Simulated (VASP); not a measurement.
# ZrPbO3 (P4/mmm) in VASP: notebook

Runs on ZrPbO3. Level: PBEsol. Tasks: single point.

Everything below comes from runs of VASP 6.6.1. Logs are shortened: lines on timing, memory, paths and dates and some standing lists are left out, and cuts for length are marked.

### 1 The cell of the first run

The structure is tetragonal, space group P4/mmm (No. 123). Conventional cell: a = 4.377 Å, b = 4.377 Å, c = 4.546 Å, α = 90.00°, β = 90.00°, γ = 90.00°. Zr (site symmetry 4/mmm) has 6 O at 2.19 to 2.27 Å within 2.9 Å. Pb (site symmetry 4/mmm) has 12 O at 3.10 to 3.16 Å and 8 Zr at 3.84 Å within 4.1 Å. Within 2.9 Å of O (site symmetry mmm) lie 2 Zr at 2.19 Å. Within 3.2 Å of O (site symmetry 4/mmm) lie 2 Zr at 2.27 Å and 4 Pb at 3.10 Å and 8 O at 3.16 Å.

### 2 Single point, PBEsol (strain +0.040 along x and y, +0.080 along z)

File INCAR:

```
  PREC = Accurate
  ENCUT = 520
  EDIFF = 1E-6
  ISMEAR = 0
  SIGMA = 0.05
  LREAL = F
  LASPH = T
  NELM = 80
  ALGO = Normal
  ISIF = 2
  LWAVE = F
  LCHARG = T
  GGA = PS
  LELF = T
  LVHAR = T
  NBANDS = 30
```

File KPOINTS:

```
regular mesh
0
Gamma
  6 6 6
```

File POSCAR:

```
ZrPbO3
1.0
    4.3772903200      0.0000000000      0.0000000000
    0.0000000000      4.3772903200      0.0000000000
    0.0000000000      0.0000000000      4.5456476400
Zr Pb O
1 1 3
Direct
    0.0000000000      0.0000000000      0.0000000000
    0.5000000000      0.5000000000      0.5000000000
    0.5000000000      0.0000000000      0.0000000000
    0.0000000000      0.0000000000      0.5000000000
    0.0000000000      0.5000000000      0.0000000000
```

Potentials or basis: VASP PAW PBE potentials, release 64 (Zr_sv, Pb_d, O).

Run with:

```sh
cat potpaw_PBE.64/Zr_sv/POTCAR potpaw_PBE.64/Pb_d/POTCAR potpaw_PBE.64/O/POTCAR > POTCAR
mpirun -np 1 vasp_std > vasp.out
```

OUTCAR:

```text
PREC = Accurate
   ENCUT = 520
   EDIFF = 1E-6
   ISMEAR = 0
   LREAL = F
   LASPH = T
   NELM = 80
   ISIF = 2
   GGA = PS

 ion  position               nearest neighbor table
   1  0.000  0.000  0.000-   3 2.19   5 2.19   5 2.19   3 2.19   4 2.27   4 2.27   2 3.84   2 3.84
                             2 3.84   2 3.84   2 3.84   2 3.84   2 3.84   2 3.84
   2  0.500  0.500  0.500-   1 3.84   1 3.84   1 3.84   1 3.84   1 3.84   1 3.84   1 3.84   1 3.84

   3  0.500  0.000  0.000-   1 2.19   1 2.19
   4  0.000  0.000  0.500-   1 2.27   1 2.27
   5  0.000  0.500  0.000-   1 2.19   1 2.19

  LATTYP: Found a simple tetragonal cell.
 ALAT       =     4.3772903200
 C/A-ratio  =     1.0384615385

  Lattice vectors:

 A1 = (   4.3772903200,   0.0000000000,   0.0000000000)
 A2 = (   0.0000000000,   4.3772903200,   0.0000000000)
 A3 = (   0.0000000000,   0.0000000000,   4.5456476400)

Analysis of symmetry for initial positions (statically):
=====================================================================
 Subroutine PRICEL returns:
 Original cell was already a primitive cell.

 Routine SETGRP: Setting up the symmetry group for a
 simple tetragonal supercell.

 Subroutine GETGRP returns: Found 16 space group operations
 (whereof 16 operations were pure point group operations)
 out of a pool of 16 trial point group operations.

The static configuration has the point symmetry D_4h.

Analysis of symmetry for dynamics (positions and initial velocities):
=====================================================================
 Subroutine PRICEL returns:
 Original cell was already a primitive cell.

 Routine SETGRP: Setting up the symmetry group for a
 simple tetragonal supercell.

 Subroutine GETGRP returns: Found 16 space group operations
 (whereof 16 operations were pure point group operations)
 out of a pool of 16 trial point group operations.

The dynamic configuration has the point symmetry D_4h.

 Subroutine INISYM returns: Found 16 space group operations
 (whereof 16 operations are pure point group operations),
 and found     1 'primitive' translations

----------------------------------------------------------------------------------------

                                     Primitive cell

  volume of cell :      87.0977

  direct lattice vectors                    reciprocal lattice vectors
     4.377290320  0.000000000  0.000000000     0.228451834  0.000000000  0.000000000
[... 95 lines left out ...]
   NSW    =      0    number of steps for IOM
   IBRION =     -1    ionic relax: 0-MD 1-quasi-New 2-CG
   NFREE  =      0    steps in history (QN), initial steepest desc. (CG)
   ISIF   =      2    stress and relaxation
   ISYM   =      2    0-nonsym 1-usesym 2-fastsym
   POTIM  = 0.5000    time-step for ionic-motion
   TEBEG  =    0.0;   TEEND  =   0.0 temperature during run
   PSTRESS=    0.0 pullay stress
   NELECT =      44.0000    total number of electrons
   NUPDOWN=      -1.0000    fix difference up-down
   EMIN   =  10.00;   EMAX   =-10.00  energy-range for DOS
   EFERMI =   0.00;   METHOD = LEGACY
   ISMEAR =     0;   SIGMA  =   0.05  broadening in eV -4-tet -1-fermi 0-gaus
   EFERMI_NEDOS =   21; number of points for ismear=-14 and -15
   IALGO  =     38    algorithm
   IMIX   =      4    mixing-type and parameters
     AMIX     =   0.40;   BMIX     =  1.00
     AMIX_MAG =   1.60;   BMIX_MAG =  1.00
  volume/ion in A,a.u.               =      17.42       117.55
  Fermi-wavevector in a.u.,A,eV,Ry     =   1.303838  2.463896 23.129809  1.699993
  Thomas-Fermi vector in A             =   2.434813
   LORBIT       =      0    0 simple, 1 ext, 2 COOP (PROOUT), +10 PAW based schemes
   GGA     = PS    functional components
   LHFCALC =     F    Hartree Fock is set to
   AEXX    =    0.0000 exact exchange contribution
   IVDW    =     0    specifies the selected vdW correction
   LEPSILON=     F    determine dielectric tensor
   LRPA    =     F    only Hartree local field effects (RPA)
 non-spin polarized calculation
 Gauss-broadening in eV      SIGMA  =   0.05
  energy-cutoff  :      520.00
  volume of cell :       87.10
 maximum number of plane-waves:      2416
 NGX is ok and might be reduce to    36
   NGX = 17   NGY = 17   NGZ = 17

 number of electron      43.9999996 magnetization

 Free energy of the ion-electron system (eV)
  ---------------------------------------------------
  ext. energy  EPLUGINS =         0.00000000
  ---------------------------------------------------
  free energy    TOTEN  =       -39.77778687 eV

  energy without entropy =      -39.77778687  energy(sigma->0) =      -39.77778687

 E-fermi :   4.0341     XC(G=0): -10.2522

 val. band max:        3.6668402703   @ k =   0.5000   0.5000   0.0000
 cond. band min:       5.3285066115   @ k =   0.5000   0.0000   0.0000
 fundamental gap:      1.6616663412
 Fermi energy:         4.0340621707

 k-point     1 :       0.0000    0.0000    0.0000
  band No.  band energies     occupation
      1     -44.3567      2.00000
      2     -22.3616      2.00000
      3     -22.3593      2.00000
      4     -22.3593      2.00000
      5     -12.7059      2.00000
      6     -12.6950      2.00000
[... 781 lines left out ...]
     29      10.1296      0.00000
     30      12.3988      0.00000

 [... further k-points ...]

------------------------ aborting loop because EDIFF is reached ----------------------------------------

  FORCE on cell =-STRESS in cart. coord.  units (eV):
  Direction    XX          YY          ZZ          XY          YZ          ZX
  --------------------------------------------------------------------------------------
  -------------------------------------------------------------------------------------
  Total      -11.3833654    -11.3833654    -12.7417912      0.0000000      0.0000000      0.0000000
  in kB     -209.3990895   -209.3990895   -234.3875800      0.0000000      0.0000000      0.0000000
  external PRESSURE =    -217.7285864 kB  Pullay stress =       0.0000000 kB

 VOLUME and BASIS-vectors are now :
 -----------------------------------------------------------------------------
  energy-cutoff  :      520.00
  volume of cell :       87.10
      direct lattice vectors                 reciprocal lattice vectors
     4.377290320  0.000000000  0.000000000     0.228451834  0.000000000  0.000000000
     0.000000000  4.377290320  0.000000000     0.000000000  0.228451834  0.000000000
     0.000000000  0.000000000  4.545647640     0.000000000  0.000000000  0.219990655

 POSITION                                       TOTAL-FORCE (eV/Angst)
 -----------------------------------------------------------------------------------
      0.00000      0.00000      0.00000         0.000000      0.000000      0.000000
      2.18865      2.18865      2.27282         0.000000      0.000000      0.000000
      2.18865      0.00000      0.00000         0.000000      0.000000      0.000000
      0.00000      0.00000      2.27282         0.000000      0.000000      0.000000
      0.00000      2.18865      0.00000         0.000000      0.000000      0.000000
 -----------------------------------------------------------------------------------
    total drift:                                0.000000      0.000000      0.000000

  FREE ENERGIE OF THE ION-ELECTRON SYSTEM (eV)
  ---------------------------------------------------
  free  energy   TOTEN  =       -39.7777868747 eV

  energy  without entropy=      -39.7777868747  energy(sigma->0) =      -39.77778687
```

OSZICAR:

```text
N       E                     dE             d eps       ncg     rms          rms(c)
DAV:   1     0.506251299875E+03    0.50625E+03   -0.22417E+04  2400   0.160E+03
DAV:   2     0.133246983518E+02   -0.49293E+03   -0.46249E+03  2628   0.446E+02
DAV:   3    -0.452159025755E+02   -0.58541E+02   -0.56882E+02  3090   0.160E+02
DAV:   4    -0.483353566329E+02   -0.31195E+01   -0.31108E+01  3810   0.341E+01
DAV:   5    -0.484408190754E+02   -0.10546E+00   -0.10537E+00  3434   0.513E+00    0.219E+01
DAV:   6    -0.404545571226E+02    0.79863E+01   -0.45255E+01  2858   0.374E+01    0.944E+00
DAV:   7    -0.399351508657E+02    0.51941E+00   -0.48386E+00  3410   0.123E+01    0.643E+00
DAV:   8    -0.397944915948E+02    0.14066E+00   -0.85009E-01  3180   0.963E+00    0.221E+00
DAV:   9    -0.397778138786E+02    0.16678E-01   -0.10677E-01  3184   0.243E+00    0.654E-01
DAV:  10    -0.397779712404E+02   -0.15736E-03   -0.15686E-02  2876   0.107E+00    0.484E-01
DAV:  11    -0.397778516409E+02    0.11960E-03   -0.37482E-03  3492   0.525E-01    0.147E-01
DAV:  12    -0.397777668426E+02    0.84798E-04   -0.77651E-04  2720   0.220E-01    0.644E-02
DAV:  13    -0.397777885284E+02   -0.21686E-04   -0.92969E-05  3792   0.686E-02    0.276E-02
DAV:  14    -0.397777871847E+02    0.13438E-05   -0.18625E-05  2874   0.383E-02    0.512E-03
DAV:  15    -0.397777868747E+02    0.30997E-06   -0.20334E-06  2564   0.121E-02
   1 F= -.39777787E+02 E0= -.39777787E+02  d E =-.121016E-26
```

Wall time 74 s (1 thread of Intel Xeon Platinum 8488C (Sapphire Rapids), shared host); peak memory 0.27 GiB.

What came out:

```yaml
Free_energy: -39.7778 eV
Pressure: -21.8 GPa
Band_gap_on_the_k_mesh: 1.66 eV (least direct gap 2.07 eV)
```

Stress tensor (GPa, compression positive):
```
-20.94   0.00   0.00
  0.00 -20.94   0.00
  0.00   0.00 -23.44
```

Levels at points of the mesh, in eV from the valence-band top:
```csv
k point,band 19,band 20,band 21,band 22,band 23,band 24,band 25,band 26
"(0.00, 0.00, 0.00)",-0.78,-0.65,-0.63,-0.63,2.98,2.98,3.06,4.87
"(0.50, 0.00, 0.00)",-1.01,-0.62,-0.58,-0.41,1.66,3.03,3.96,4.10
"(0.50, 0.50, 0.00)",-1.82,-1.82,-1.22,0.00,3.34,3.57,3.57,4.72
"(0.00, 0.00, 0.50)",-1.02,-0.58,-0.58,-0.55,1.85,3.09,3.98,3.98
"(0.50, 0.00, 0.50)",-1.73,-1.52,-1.16,-0.07,3.31,3.47,3.58,4.39
"(0.50, 0.50, 0.50)",-3.16,-0.10,-0.10,-0.01,4.43,4.43,4.44,5.50
```

Caveat: the cell differs from its parent crystal (strain +0.040 along x and y, +0.080 along z); the cell stands under tension; the PAW data sets were made with another functional, which shifts forces and pressure a little; spin-orbit coupling is left out, which moves the levels of the heavy elements. A k mesh can miss the band edges.

### 3 Single point, PBEsol (strain +0.080 along x and y, +0.040 along z)

File INCAR:

```
SYSTEM = ZrPbO3
PREC = Accurate
ENCUT = 520
EDIFF = 1E-6
ISMEAR = 0
SIGMA = 0.05
LREAL = .False.
LASPH = .True.
NELM = 80
ALGO = Normal
ISIF = 2
LWAVE = .False.
LCHARG = .False.
GGA = PS
NBANDS = 30
```

File KPOINTS:

```
Automatic mesh
0
Gamma
  6 6 6
  0 0 0
```

Changes to POSCAR since step 2:

```diff
@@ -2,5 +2,5 @@
 1.0
-    4.3772903200      0.0000000000      0.0000000000
-    0.0000000000      4.3772903200      0.0000000000
-    0.0000000000      0.0000000000      4.5456476400
+    4.5456476400      0.0000000000      0.0000000000
+    0.0000000000      4.5456476400      0.0000000000
+    0.0000000000      0.0000000000      4.3772903200
 Zr Pb O
```

Potentials or basis: VASP PAW PBE potentials, release 64 (Zr_sv, Pb_d, O).

Run with:

```sh
cat potpaw_PBE.64/Zr_sv/POTCAR potpaw_PBE.64/Pb_d/POTCAR potpaw_PBE.64/O/POTCAR > POTCAR
mpirun -np 1 vasp_std > vasp.out
```

OUTCAR:

```text
SYSTEM = ZrPbO3
   PREC = Accurate
   ENCUT = 520
   EDIFF = 1E-6
   ISMEAR = 0
   LREAL = .False.
   LASPH = .True.
   NELM = 80
   ISIF = 2
   GGA = PS

 ion  position               nearest neighbor table
   1  0.000  0.000  0.000-   4 2.19   4 2.19   5 2.27   3 2.27   5 2.27   3 2.27   2 3.89   2 3.89
                             2 3.89   2 3.89   2 3.89   2 3.89   2 3.89   2 3.89
   2  0.500  0.500  0.500-   1 3.89   1 3.89   1 3.89   1 3.89   1 3.89   1 3.89   1 3.89   1 3.89

   3  0.500  0.000  0.000-   1 2.27   1 2.27
   4  0.000  0.000  0.500-   1 2.19   1 2.19
   5  0.000  0.500  0.000-   1 2.27   1 2.27

  LATTYP: Found a simple tetragonal cell.
 ALAT       =     4.5456476400
 C/A-ratio  =     0.9629629630

  Lattice vectors:

 A1 = (   4.5456476400,   0.0000000000,   0.0000000000)
 A2 = (   0.0000000000,   4.5456476400,   0.0000000000)
 A3 = (   0.0000000000,   0.0000000000,   4.3772903200)

Analysis of symmetry for initial positions (statically):
=====================================================================
 Subroutine PRICEL returns:
 Original cell was already a primitive cell.

 Routine SETGRP: Setting up the symmetry group for a
 simple tetragonal supercell.

 Subroutine GETGRP returns: Found 16 space group operations
 (whereof 16 operations were pure point group operations)
 out of a pool of 16 trial point group operations.

The static configuration has the point symmetry D_4h.

Analysis of symmetry for dynamics (positions and initial velocities):
=====================================================================
 Subroutine PRICEL returns:
 Original cell was already a primitive cell.

 Routine SETGRP: Setting up the symmetry group for a
 simple tetragonal supercell.

 Subroutine GETGRP returns: Found 16 space group operations
 (whereof 16 operations were pure point group operations)
 out of a pool of 16 trial point group operations.

The dynamic configuration has the point symmetry D_4h.
[... 119 lines left out ...]
   EFERMI =   0.00;   METHOD = LEGACY
   ISMEAR =     0;   SIGMA  =   0.05  broadening in eV -4-tet -1-fermi 0-gaus
   EFERMI_NEDOS =   21; number of points for ismear=-14 and -15
   IALGO  =     38    algorithm
   IMIX   =      4    mixing-type and parameters
     AMIX     =   0.40;   BMIX     =  1.00
     AMIX_MAG =   1.60;   BMIX_MAG =  1.00
  volume/ion in A,a.u.               =      18.09       122.07
  Fermi-wavevector in a.u.,A,eV,Ry     =   1.287538  2.433094 22.555118  1.657754
  Thomas-Fermi vector in A             =   2.419546
   LORBIT       =      0    0 simple, 1 ext, 2 COOP (PROOUT), +10 PAW based schemes
   GGA     = PS    functional components
   LHFCALC =     F    Hartree Fock is set to
   AEXX    =    0.0000 exact exchange contribution
   IVDW    =     0    specifies the selected vdW correction
   LEPSILON=     F    determine dielectric tensor
   LRPA    =     F    only Hartree local field effects (RPA)
 non-spin polarized calculation
 Gauss-broadening in eV      SIGMA  =   0.05
  energy-cutoff  :      520.00
  volume of cell :       90.45
 maximum number of plane-waves:      2468
 NGX is ok and might be reduce to    36
   NGX = 17   NGY = 17   NGZ = 17

 number of electron      44.0000010 magnetization

 Free energy of the ion-electron system (eV)
  ---------------------------------------------------
  ext. energy  EPLUGINS =         0.00000000
  ---------------------------------------------------
  free energy    TOTEN  =       -39.30104322 eV

  energy without entropy =      -39.30104322  energy(sigma->0) =      -39.30104322

 E-fermi :   3.6300     XC(G=0): -10.0701

 val. band max:        3.3453509550   @ k =   0.5000   0.0000   0.5000
 cond. band min:       4.8796425587   @ k =   0.0000   0.0000   0.5000
 fundamental gap:      1.5342916038
 Fermi energy:         3.6299730548

 k-point     1 :       0.0000    0.0000    0.0000
  band No.  band energies     occupation
      1     -44.8735      2.00000
      2     -22.8457      2.00000
      3     -22.8457      2.00000
      4     -22.8431      2.00000
      5     -13.0841      2.00000
      6     -13.0817      2.00000
[... 781 lines left out ...]
     29       9.1594      0.00000
     30      12.1430      0.00000

 [... further k-points ...]
[... 5 lines left out ...]
  --------------------------------------------------------------------------------------
  -------------------------------------------------------------------------------------
  Total      -13.8787832    -13.8787832    -12.5064820      0.0000000      0.0000000      0.0000000
  in kB     -245.8470979   -245.8470979   -221.5383193      0.0000000      0.0000000      0.0000000
  external PRESSURE =    -237.7441717 kB  Pullay stress =       0.0000000 kB

 VOLUME and BASIS-vectors are now :
 -----------------------------------------------------------------------------
  energy-cutoff  :      520.00
  volume of cell :       90.45
      direct lattice vectors                 reciprocal lattice vectors
     4.545647640  0.000000000  0.000000000     0.219990655  0.000000000  0.000000000
     0.000000000  4.545647640  0.000000000     0.000000000  0.219990655  0.000000000
     0.000000000  0.000000000  4.377290320     0.000000000  0.000000000  0.228451834

 POSITION                                       TOTAL-FORCE (eV/Angst)
 -----------------------------------------------------------------------------------
      0.00000      0.00000      0.00000         0.000000      0.000000      0.000000
      2.27282      2.27282      2.18865         0.000000      0.000000      0.000000
      2.27282      0.00000      0.00000         0.000000      0.000000      0.000000
      0.00000      0.00000      2.18865         0.000000      0.000000      0.000000
      0.00000      2.27282      0.00000         0.000000      0.000000      0.000000
 -----------------------------------------------------------------------------------
    total drift:                                0.000000      0.000000     -0.000000

  FREE ENERGIE OF THE ION-ELECTRON SYSTEM (eV)
  ---------------------------------------------------
  free  energy   TOTEN  =       -39.3010432206 eV

  energy  without entropy=      -39.3010432206  energy(sigma->0) =      -39.30104322
```

OSZICAR:

```text
N       E                     dE             d eps       ncg     rms          rms(c)
DAV:   1     0.500833142670E+03    0.50083E+03   -0.22263E+04  2400   0.158E+03
DAV:   2     0.151493124225E+02   -0.48568E+03   -0.45585E+03  2592   0.439E+02
DAV:   3    -0.450819845586E+02   -0.60231E+02   -0.58726E+02  3106   0.161E+02
DAV:   4    -0.481008356510E+02   -0.30189E+01   -0.30094E+01  3914   0.337E+01
DAV:   5    -0.482010868237E+02   -0.10025E+00   -0.10016E+00  3334   0.494E+00    0.210E+01
DAV:   6    -0.400696904455E+02    0.81314E+01   -0.48040E+01  2770   0.371E+01    0.946E+00
DAV:   7    -0.394766139388E+02    0.59308E+00   -0.54512E+00  3482   0.125E+01    0.598E+00
DAV:   8    -0.393186119111E+02    0.15800E+00   -0.88019E-01  3148   0.957E+00    0.201E+00
DAV:   9    -0.393010386939E+02    0.17573E-01   -0.11111E-01  3168   0.246E+00    0.674E-01
DAV:  10    -0.393012848325E+02   -0.24614E-03   -0.17403E-02  2934   0.108E+00    0.445E-01
DAV:  11    -0.393010801635E+02    0.20467E-03   -0.38129E-03  3414   0.510E-01    0.122E-01
DAV:  12    -0.393010269155E+02    0.53248E-04   -0.76763E-04  2692   0.204E-01    0.713E-02
DAV:  13    -0.393010457192E+02   -0.18804E-04   -0.97404E-05  3734   0.703E-02    0.223E-02
DAV:  14    -0.393010434939E+02    0.22253E-05   -0.17063E-05  2910   0.349E-02    0.490E-03
DAV:  15    -0.393010432206E+02    0.27334E-06   -0.20341E-06  2400   0.114E-02
   1 F= -.39301043E+02 E0= -.39301043E+02  d E =-.270763E-17
```

Run time: 64 s. Hardware: 1 thread of Intel Xeon Platinum 8488C (Sapphire Rapids), shared host; peak memory 0.27 GiB.

Results:

```
Free energy            : -39.3010 eV
Pressure               : -23.8 GPa
Band gap on the k mesh : 1.53 eV (least direct gap 1.94 eV)
```

Stress tensor (GPa, compression positive):
```
-24.58   0.00   0.00
  0.00 -24.58   0.00
  0.00   0.00 -22.15
```

Caveat: the cell differs from its parent crystal (strain +0.080 along x and y, +0.040 along z); the cell stands under tension; the PAW data sets were made with another functional, which shifts forces and pressure a little; spin-orbit coupling is left out, which moves the levels of the heavy elements. A k mesh can miss the band edges.
